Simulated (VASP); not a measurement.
# YGe (Cmcm) in VASP: single point with PBEsol

Aim: the single point of YGe with PBEsol.

All numbers are computed with VASP 6.6.1; they aren't measurements. Logs are shortened: lines on timing, memory, paths and dates and some standing lists are left out, and cuts for length are marked.

### 1 The cell of the first run

Symmetry: Cmcm, No. 63, orthorhombic system. The conventional cell has a = 4.249 Å, b = 10.615 Å, c = 3.906 Å, α = 90.00°, β = 90.00°, γ = 90.00°. Within 4.0 Å of Y (site symmetry m2m) lie 7 Ge at 2.94 to 3.18 Å and 8 Y at 3.53 to 3.91 Å. Ge (site symmetry m2m) has 2 Ge at 2.65 Å and 7 Y at 2.94 to 3.18 Å within 3.5 Å.

### 2 Single point, PBEsol

Input file INCAR:

```
SYSTEM = YGe
  PREC = Accurate
  ENCUT = 520
  EDIFF = 1E-6
  ISMEAR = -1
  SIGMA = 0.05
  LREAL = .False.
  LASPH = .True.
  NELM = 80
  ALGO = Normal
  ISIF = 2
  LWAVE = .False.
  LCHARG = .False.
  GGA = PS
  NBANDS = 33
```

Input file KPOINTS:

```
Automatic mesh
0
Gamma
  10 10 10
  0 0 0
```

Input file POSCAR:

```
YGe
1.0
    2.1243427346     -5.3077423963      0.0000000000
    2.1243427346      5.3077423963      0.0000000000
    0.0000000000      0.0000000000      3.9061078969
Y Ge
2 2
Direct
    0.1386558611      0.8613441389      0.7500000000
    0.8613441389      0.1386558611      0.2500000000
    0.4157029810      0.5842970190      0.7500000000
    0.5842970190      0.4157029810      0.2500000000
```

Potentials or basis: VASP PAW PBE potentials, release 64 (Y_sv, Ge_d).

The run is started by

```console
$ cat potpaw_PBE.64/Y_sv/POTCAR potpaw_PBE.64/Ge_d/POTCAR > POTCAR
$ mpirun -np 1 vasp_std > vasp.out
```

OUTCAR:

```text
SYSTEM = YGe
   PREC = Accurate
   ENCUT = 520
   EDIFF = 1E-6
   ISMEAR = -1
   LREAL = .False.
   LASPH = .True.
   NELM = 80
   ISIF = 2
   GGA = PS

 ion  position               nearest neighbor table
   1  0.139  0.861  0.750-   3 2.94   4 2.94   4 2.94   4 2.94   4 2.94   3 3.18   3 3.18   2 3.53
                             2 3.53   2 3.73   2 3.73   2 3.73   2 3.73
   2  0.861  0.139  0.250-   4 2.94   3 2.94   3 2.94   3 2.94   3 2.94   4 3.18   4 3.18   1 3.53
                             1 3.53   1 3.73   1 3.73   1 3.73   1 3.73
   3  0.416  0.584  0.750-   4 2.65   4 2.65   1 2.94   2 2.94   2 2.94   2 2.94   2 2.94   1 3.18
                             1 3.18
   4  0.584  0.416  0.250-   3 2.65   3 2.65   2 2.94   1 2.94   1 2.94   1 2.94   1 2.94   2 3.18
                             2 3.18

  LATTYP: Found a base centered orthorhombic cell.
 ALAT       =     4.2486854692
 B/A-ratio  =     2.4985339276
 C/A-ratio  =     0.9193685730

  Lattice vectors:

 A1 = (   2.1243427346,  -5.3077423963,   0.0000000000)
 A2 = (   2.1243427346,   5.3077423963,   0.0000000000)
 A3 = (   0.0000000000,   0.0000000000,   3.9061078969)

Analysis of symmetry for initial positions (statically):
=====================================================================
 Subroutine PRICEL returns:
 Original cell was already a primitive cell.

 Routine SETGRP: Setting up the symmetry group for a
 base centered orthorhombic supercell.

 Subroutine GETGRP returns: Found  8 space group operations
 (whereof  4 operations were pure point group operations)
 out of a pool of  8 trial point group operations.

The static configuration has the point symmetry C_2h.
 The point group associated with its full space group is D_2h.

Analysis of symmetry for dynamics (positions and initial velocities):
=====================================================================
 Subroutine PRICEL returns:
 Original cell was already a primitive cell.

 Routine SETGRP: Setting up the symmetry group for a
 base centered orthorhombic supercell.

 Subroutine GETGRP returns: Found  8 space group operations
 (whereof  4 operations were pure point group operations)
 out of a pool of  8 trial point group operations.

The dynamic configuration has the point symmetry C_2h.
 The point group associated with its full space group is D_2h.

 Subroutine INISYM returns: Found  8 space group operations
 (whereof  4 operations are pure point group operations),
 and found     1 'primitive' translations

----------------------------------------------------------------------------------------

                                     Primitive cell

  volume of cell :      88.0864

  direct lattice vectors                    reciprocal lattice vectors
     2.124342735 -5.307742396  0.000000000     0.235366917 -0.094202010  0.000000000
     2.124342735  5.307742396  0.000000000     0.235366917  0.094202010  0.000000000
     0.000000000  0.000000000  3.906107897     0.000000000  0.000000000  0.256009313

  length of vectors
     5.717076298  5.717076298  3.906107897     0.253518449  0.253518449  0.256009313

  position of ions in fractional coordinates (direct lattice)
     0.138655861  0.861344139  0.750000000
     0.861344139  0.138655861  0.250000000
     0.415702981  0.584297019  0.750000000
     0.584297019  0.415702981  0.250000000

  ion indices of the primitive-cell ions
   primitive index   ion index
                 1           1
                 2           2
                 3           3
                 4           4

----------------------------------------------------------------------------------------

 KPOINTS: Automatic mesh

Automatic generation of k-mesh.
 Grid dimensions read from file:
 generate k-points for:   10   10   10

 Generating k-lattice:

  Cartesian coordinates                     Fractional coordinates (reciprocal lattice)
     0.023536692 -0.009420201  0.000000000     0.100000000 -0.000000000  0.000000000
     0.023536692  0.009420201  0.000000000    -0.000000000  0.100000000  0.000000000
     0.000000000  0.000000000  0.025600931     0.000000000  0.000000000  0.100000000

  Length of vectors
     0.025351845  0.025351845  0.025600931

  Shift w.r.t. Gamma in fractional coordinates (k-lattice)
     0.000000000  0.000000000  0.000000000

 Subroutine IBZKPT returns following result:
 ===========================================

 Found    186 irreducible k-points:

 Following reciprocal coordinates:
            Coordinates               Weight
  0.000000  0.000000  0.000000      1.000000
  0.100000  0.000000  0.000000      4.000000
  0.200000  0.000000  0.000000      4.000000
  0.300000  0.000000  0.000000      4.000000
  0.400000 -0.000000  0.000000      4.000000
  0.500000  0.000000  0.000000      2.000000
[... 16 lines left out ...]
  0.300000  0.300000  0.000000      2.000000
  0.400000  0.300000  0.000000      4.000000
 [... further k-points ...]
   k-points           NKPTS =    186   k-points in BZ     NKDIM =    186   number of bands    NBANDS=     33
   number of dos      NEDOS =    301   number of ions     NIONS =      4
   total plane-waves  NPLWV =  69120
   dimension x,y,z NGX =    48 NGY =   48 NGZ =   30
   dimension x,y,z NGXF=    96 NGYF=   96 NGZF=   60
   ions per type =               2   2
   NGX,Y,Z   is equivalent  to a cutoff of  13.96, 13.96, 12.77 a.u.
   NGXF,Y,Z  is equivalent  to a cutoff of  27.92, 27.92, 25.54 a.u.
 SYSTEM =  YGe
   PREC   = accura    normal or accurate (medium, high low for compatibility)
   ISTART =      0    job   : 0-new  1-cont  2-samecut
   ICHARG =      2    charge: 1-file 2-atom 10-const
   ISPIN  =      1    spin polarized calculation?
   LNONCOLLINEAR =      F non collinear calculations
   LSORBIT =      F    spin-orbit coupling
   LASPH  =      T    aspherical Exc in radial PAW
   ENCUT  =  520.0 eV  38.22 Ry    6.18 a.u.  10.63 10.63  7.26*2*pi/ulx,y,z
   NELM   =     80;   NELMIN=  2; NELMDL= -5     # of ELM steps
   EDIFF  = 0.1E-05   stopping-criterion for ELM
   LREAL  =      F    real-space projection
   EDIFFG = 0.1E-04   stopping-criterion for IOM
   NSW    =      0    number of steps for IOM
   IBRION =     -1    ionic relax: 0-MD 1-quasi-New 2-CG
   NFREE  =      0    steps in history (QN), initial steepest desc. (CG)
   ISIF   =      2    stress and relaxation
   ISYM   =      2    0-nonsym 1-usesym 2-fastsym
   POTIM  = 0.5000    time-step for ionic-motion
   TEBEG  =    0.0;   TEEND  =   0.0 temperature during run
   PSTRESS=    0.0 pullay stress
   NELECT =      50.0000    total number of electrons
   NUPDOWN=      -1.0000    fix difference up-down
   EMIN   =  10.00;   EMAX   =-10.00  energy-range for DOS
   EFERMI =   0.00;   METHOD = LEGACY
   ISMEAR =    -1;   SIGMA  =   0.05  broadening in eV -4-tet -1-fermi 0-gaus
   EFERMI_NEDOS =   21; number of points for ismear=-14 and -15
   IALGO  =     38    algorithm
   IMIX   =      4    mixing-type and parameters
     AMIX     =   0.40;   BMIX     =  1.00
     AMIX_MAG =   1.60;   BMIX_MAG =  1.00
  volume/ion in A,a.u.               =      22.02       148.61
  Fermi-wavevector in a.u.,A,eV,Ry     =   1.355487  2.561499 24.998588  1.837344
  Thomas-Fermi vector in A             =   2.482570
   LORBIT       =      0    0 simple, 1 ext, 2 COOP (PROOUT), +10 PAW based schemes
   GGA     = PS    functional components
   LHFCALC =     F    Hartree Fock is set to
   AEXX    =    0.0000 exact exchange contribution
   IVDW    =     0    specifies the selected vdW correction
   LEPSILON=     F    determine dielectric tensor
   LRPA    =     F    only Hartree local field effects (RPA)
 non-spin polarized calculation
  energy-cutoff  :      520.00
  volume of cell :       88.09
 maximum number of plane-waves:      2394
 NGX is ok and might be reduce to    48
   NGX = 21   NGY = 21   NGZ = 15

 number of electron      50.0000016 magnetization

 Free energy of the ion-electron system (eV)
  ---------------------------------------------------
  ext. energy  EPLUGINS =         0.00000000
  ---------------------------------------------------
  free energy    TOTEN  =       -27.41447589 eV

  energy without entropy =      -27.39879286  energy(sigma->0) =      -27.40663437

 E-fermi :   5.2322     XC(G=0): -10.9151

 val. band max:        5.2224609858   @ k =   0.3000   0.3000   0.4000
 cond. band min:       5.2417129666   @ k =   0.2000   0.0000   0.3000
 fundamental gap:      0.0192519808
 Fermi energy:         5.2321981440

 k-point     1 :       0.0000    0.0000    0.0000
  band No.  band energies     occupation
      1     -37.0109      2.00000
      2     -36.9541      2.00000
      3     -19.0209      2.00000
      4     -18.9757      2.00000
      5     -18.9151      2.00000
      6     -18.9027      2.00000
[... 25 lines left out ...]
     32       8.3157      0.00000
     33       8.9076      0.00000

 k-point     2 :       0.1000    0.0000    0.0000
  band No.  band energies     occupation
      1     -37.0096      2.00000
      2     -36.9549      2.00000
      3     -19.0208      2.00000
      4     -18.9777      2.00000
      5     -18.9174      2.00000
      6     -18.9021      2.00000
[... 25 lines left out ...]
     32       8.9081      0.00000
     33       9.0327      0.00000

 k-point     3 :       0.2000    0.0000    0.0000
  band No.  band energies     occupation
      1     -37.0058      2.00000
      2     -36.9571      2.00000
      3     -19.0204      2.00000
      4     -18.9824      2.00000
      5     -18.9233      2.00000
      6     -18.9006      2.00000
[... 25 lines left out ...]
     32       9.3886      0.00000
     33      10.0389      0.00000

 k-point     4 :       0.3000    0.0000    0.0000
  band No.  band energies     occupation
      1     -37.0007      2.00000
      2     -36.9604      2.00000
      3     -19.0199      2.00000
      4     -18.9879      2.00000
      5     -18.9305      2.00000
      6     -18.8988      2.00000
[... 25 lines left out ...]
     32       9.9272      0.00000
     33      10.2572      0.00000

 k-point     5 :       0.4000   -0.0000    0.0000
  band No.  band energies     occupation
      1     -36.9957      2.00000
      2     -36.9639      2.00000
      3     -19.0194      2.00000
      4     -18.9920      2.00000
      5     -18.9362      2.00000
      6     -18.8971      2.00000
[... 604 lines left out ...]
 k-point    22 :      -0.2000    0.2000    0.0000
  band No.  band energies     occupation
      1     -37.0055      2.00000
      2     -36.9596      2.00000
      3     -19.0202      2.00000
      4     -18.9815      2.00000
      5     -18.9153      2.00000
      6     -18.9009      2.00000
[... 25 lines left out ...]
     32       8.5113      0.00000
     33       8.6133      0.00000

 k-point    23 :       0.3000    0.3000    0.0000
  band No.  band energies     occupation
      1     -36.9894      2.00000
      2     -36.9701      2.00000
      3     -19.0190      2.00000
      4     -18.9941      2.00000
      5     -18.9361      2.00000
      6     -18.8965      2.00000
[... 25 lines left out ...]
     32       9.5525      0.00000
     33      10.1508      0.00000

 k-point    24 :       0.4000    0.3000    0.0000
  band No.  band energies     occupation
      1     -36.9872      2.00000
      2     -36.9739      2.00000
      3     -19.0189      2.00000
      4     -18.9932      2.00000
      5     -18.9304      2.00000
      6     -18.8974      2.00000
[... 25 lines left out ...]
     32       9.2352      0.00000
     33       9.6707      0.00000

 [... further k-points ...]

------------------------ aborting loop because EDIFF is reached ----------------------------------------

  FORCE on cell =-STRESS in cart. coord.  units (eV):
  Direction    XX          YY          ZZ          XY          YZ          ZX
  --------------------------------------------------------------------------------------
  -------------------------------------------------------------------------------------
  Total       -0.0341167     -0.0137717     -0.0024335      0.0000000      0.0000000      0.0000000
  in kB       -0.6205387     -0.2504890     -0.0442627      0.0000000      0.0000000      0.0000000
  external PRESSURE =      -0.3050968 kB  Pullay stress =       0.0000000 kB

 VOLUME and BASIS-vectors are now :
 -----------------------------------------------------------------------------
  energy-cutoff  :      520.00
  volume of cell :       88.09
      direct lattice vectors                 reciprocal lattice vectors
     2.124342735 -5.307742396  0.000000000     0.235366917 -0.094202010  0.000000000
     2.124342735  5.307742396  0.000000000     0.235366917  0.094202010  0.000000000
     0.000000000  0.000000000  3.906107897     0.000000000  0.000000000  0.256009313

 POSITION                                       TOTAL-FORCE (eV/Angst)
 -----------------------------------------------------------------------------------
      2.12434      3.83584      2.92958         0.000000      0.000395     -0.000000
      2.12434     -3.83584      0.97653         0.000000     -0.000395      0.000000
      2.12434      0.89485      2.92958         0.000000      0.005186     -0.000000
      2.12434     -0.89485      0.97653         0.000000     -0.005186     -0.000000
 -----------------------------------------------------------------------------------
    total drift:                               -0.000000     -0.000000     -0.000000

  FREE ENERGIE OF THE ION-ELECTRON SYSTEM (eV)
  ---------------------------------------------------
  free  energy   TOTEN  =       -27.4144758862 eV

  energy  without entropy=      -27.3987928576  energy(sigma->0) =      -27.40663437
```

It took 8.1 min on 1 thread of Intel Xeon Platinum 8375C at 2.90GHz (Ice Lake), shared host; peak memory 0.62 GiB.

What came out:

* Free energy: -27.4145 eV
* Pressure: 0.0 GPa
* Largest force: 0.005 eV/Å
* Band gap on the k mesh: zero (bands 25 and 26 overlap by 1.73 eV)

Forces on the atoms (eV/Å):
```
Y    0.000  0.000  0.000
Y    0.000  0.000  0.000
Ge   0.000  0.005  0.000
Ge   0.000 -0.005  0.000
```

Caveat: the PAW data sets were made with another functional, which shifts forces and pressure a little.
